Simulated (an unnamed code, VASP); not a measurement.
# ZrN in two plane-wave programs, part 2 of 2

One calculation is typed for both programs; each brings its own data sets. How far apart do they land? The cell is taken from a series of runs on this material, whose earlier steps may have relaxed, scaled, displaced or heated it; both programs get it as it stands.

VASP 6.6.1 and the unnamed code.

So far: Set-up; VASP: relaxation of cell and atoms, PBE; the unnamed code: relaxation of cell and atoms, PBE; Comparison.

## 5. VASP: zone-centre phonons, PBE

Level of this step: PBE; plane waves and PAW (Zr_sv, N) (VASP).

Second derivatives magnify differences that forces hide, and they need a tight electronic threshold.

The input, INCAR:

```
SYSTEM = ZrN
PREC = Accurate
ENCUT = 600
EDIFF = 1E-08
NELM = 120
ISMEAR = 1
SIGMA = 0.2
LREAL = .FALSE.
ALGO = Normal
GGA = PE
NBANDS = 14
LASPH = .TRUE.
LORBIT = 11
LWAVE = .FALSE.
LCHARG = .FALSE.
ISIF = 2
IBRION = 8
GGA_COMPAT = .FALSE.
KPAR = 2
```

The input, POSCAR:

```
ZrN
1.0
    0.0000000000      2.2973039687      2.2973039687
    2.2973039687      0.0000000000      2.2973039687
    2.2973039687      2.2973039687      0.0000000000
Zr N
1 1
Direct
    0.5000000000      0.5000000000      0.5000000000
    0.0000000000      0.0000000000      0.0000000000
```

The input, KPOINTS:

```
Automatic mesh
0
Gamma
20 20 20
0 0 0
```

Potentials, in the order of the species: Zr_sv and N (PBE family, release 64).

Command:

```sh
$ mpirun -np 2 vasp_std
```

Numbers of over 12 decimals in the logs are rounded to 6 here.

Output:

```text
[... set-up lines as in an earlier step ...]
 entering main loop
       N       E                     dE             d eps       ncg     rms          rms(c)
DAV:   1     0.124202339691E+03    0.12420E+03   -0.97075E+03  7176   0.133E+03
DAV:   2    -0.163247483211E+02   -0.14053E+03   -0.13230E+03  9244   0.352E+02
DAV:   3    -0.237593798199E+02   -0.74346E+01   -0.73720E+01 11934   0.744E+01
DAV:   4    -0.238403231877E+02   -0.80943E-01   -0.80903E-01  8506   0.596E+00
[...]
DAV:  13    -0.203718465625E+02    0.26851E-06   -0.27360E-07  9702   0.526E-03    0.104E-03
DAV:  14    -0.203718465440E+02    0.18564E-07   -0.87487E-09  5890   0.105E-03    0.651E-04
DAV:  15    -0.203718465503E+02   -0.62801E-08   -0.36455E-09  4436   0.736E-04
   1 F= -.20371847E+02 E0= -.20371732E+02  d E =-.343733E-03
 Linear response reoptimize wavefunctions to high precision
DAV:   1    -0.203718465505E+02   -0.25261E-09   -0.56016E-10  5020   0.219E-04
DAV:   2    -0.203718465505E+02   -0.12051E-10   -0.13720E-10  4184   0.809E-05
 Linear response DOF=           2
 Linear response progress:
[...]
RMM:  33    -0.643319446237E+00   -0.39018E-07   -0.21041E-07 21994   0.688E-05    0.129E-05
RMM:  34    -0.643319409763E+00    0.36474E-07    0.95486E-08 22787   0.645E-05    0.138E-05
RMM:  35    -0.643319449301E+00   -0.39538E-07   -0.15168E-07 23161   0.607E-05    0.141E-05
 first order change of Fermi-energy   0.15318E-03
 force on displaced ion       1 direction 1 : -10.283   0.000   0.000
 Linear response progress:
  Degree of freedom:   2/  2
       N       E                     dE             d eps       ncg     rms          rms(c)
RMM:   1    -0.241929015459E+00   -0.24193E+00    0.33558E-02 40607   0.268E+00
RMM:   2    -0.230134989841E+00    0.11794E-01   -0.62275E-03 32840   0.556E-01    0.124E-01
RMM:   3    -0.231418699473E+00   -0.12837E-02   -0.22013E-03 34745   0.217E-01    0.641E-02
RMM:   4    -0.232909441939E+00   -0.14907E-02   -0.62110E-04 33141   0.144E-01    0.197E-02
[...]
RMM:  14    -0.233043865036E+00   -0.16120E-07   -0.23225E-07 43831   0.956E-05    0.345E-06
RMM:  15    -0.233043860563E+00    0.44728E-08   -0.11285E-07 43818   0.673E-05    0.638E-07
RMM:  16    -0.233043863261E+00   -0.26980E-08   -0.97820E-08 40385   0.524E-05    0.719E-07
 first order change of Fermi-energy  -0.16533E-04
 force on displaced ion       2 direction 1 : -10.280   0.000   0.000
 Linear response finished
```

OUTCAR, selected parts (step 5):

```text
  Total        0.0208119      0.0208119      0.0208119      0.0000000     -0.0000000      0.0000000
  in kB        1.3751053      1.3751053      1.3751053      0.0000000     -0.0000000      0.0000000
  external PRESSURE =       1.3751053 kB  Pullay stress =       0.0000000 kB

 POSITION                                       TOTAL-FORCE (eV/Angst)
 -----------------------------------------------------------------------------------
      2.29730      2.29730      2.29730        -0.000000      0.000000      0.000000
      0.00000      0.00000      0.00000         0.000000     -0.000000     -0.000000
 -----------------------------------------------------------------------------------
    total drift:                                0.000000      0.000000      0.000000

[... 1 part as in an earlier step ...]

[... 1 further part left out ...]
```

## 6. The unnamed code: zone-centre phonons, PBE

The same cell, functional, mesh and smearing now go to the unnamed code, which takes its cutoff from its data sets.

The cell is taken from a series of runs on this material, whose earlier steps may have relaxed, scaled, displaced or heated it; both programs get it as it stands.

The input, input.yaml:

```yaml
crystal:
  lattice:
    - [0.0, 2.2973039687, 2.2973039687]
    - [2.2973039687, 0.0, 2.2973039687]
    - [2.2973039687, 2.2973039687, 0.0]
  atoms:
    - { symbol: Zr, position: [0.5, 0.5, 0.5] }
    - { symbol: "N", position: [0.0, 0.0, 0.0] }
kpoints:
  mp_grid: { grid: [20, 20, 20] }
hamiltonian:
  xc: pbe
scf:
  occupations: { method: methfessel_paxton, width: 0.2 }
output:
  eigenvalues: true
phonons:
  method: dfpt
```

Command:

```sh
$ dft run input.yaml --threads 4 --pin off --max-ram 7168MiB --backend cpu --events-out ev --progress --plain --runs-dir out
```

Output:

```text
[...]
Crystal: 2 atoms, lattice volume = 24.249 Å³
Basis set: ecut = 420 eV, 459 PW (Γ), exchange–correlation on 48×48×48 points (8 copies of the dense FFT grid, shifted against one another)
Bands: 13, of which v1, the nominal top of the filled ones, is band 9 counted from 1 (8 counted from 0)
Symmetry: 48 space group operations
k-points: 641 of 8000 (irreducible under 8 space group operations, time reversal used)
[...]
k mesh reduced under 8 symmetry operations, with k and −k counted as one. Each operation leaves every solved perturbation unchanged. A smaller set is not used because it would not reduce the number of displacements times k-points to solve
  ASR residual: 7.615e-5 → 0.000e0 eV/Å²; symmetrization residual: 1.944e-6 eV/Å²
  ASR residual per site (eV/Å²): 7.62e-5 2.92e-5
  Γ frequencies (cm⁻¹): 0.00 0.00 0.00 477.05 477.05 477.05
  non-analytic LO–TO correction: not included (Born effective charges unavailable; polar crystals: no LO–TO splitting at Γ)
[key lines of the parts left out:]
SCF converged after 8 iterations
Free energy (F): -4571.310157 eV
Fermi energy:    17.593030 eV
```

It took 15 s on 4 threads of Arm Neoverse V2, shared host; peak memory 0.89 GiB.

## 7. Side by side

Compared:

| quantity | unnamed code | VASP | difference |
| --- | --- | --- | --- |
| optical mode 1 to 3 (cm⁻¹) | 477.1 | 479.9 | -0.59 % |

Modes are paired by rising frequency, not by their patterns, so a pair may set unlike modes beside each other; they are those without the splitting of longitudinal modes.

## 8. Outcome

| Item | Value |
| --- | --- |
| difference in volume (relaxation of cell and atoms, PBE) | -0.053 % |
| r.m.s. difference of the optical zone-centre modes, each program's sorted by frequency (zone-centre phonons, PBE) | 2.9 cm⁻¹ |
| difference in optical mode 1 to 3 (zone-centre phonons, PBE) | -0.6 % |

**Reading.** The difference in volume is -0.053 % (relaxation of cell and atoms, PBE), within the 1.2 % picked in this series as the mark of a large difference, as far as the stopping tolerances let one tell. Among the rows given in per cent, the largest difference of the zone-centre phonons, PBE pair is in optical mode 1 to 3, -0.6 %. 1 further pair of this series is not shown here. Such differences can come from data sets, numerical settings and the points named under the comparisons, not from the functional's error against experiment.

[Lines on the potential files, build, host, timing and source positions are cut from VASP's logs without a mark.]

[Logs are printed without paths, hosts, clocks, repeated set-up lines and the standing remarks that a program may print on its own settings, such as how far it seeks lower states.]

[Hosts, paths, dates, database ids (printed as entryN), source tags and the programs' standing remarks are cut or masked in the printed files.]

[VASP runs that did not converge can be left out without a line of their own.]
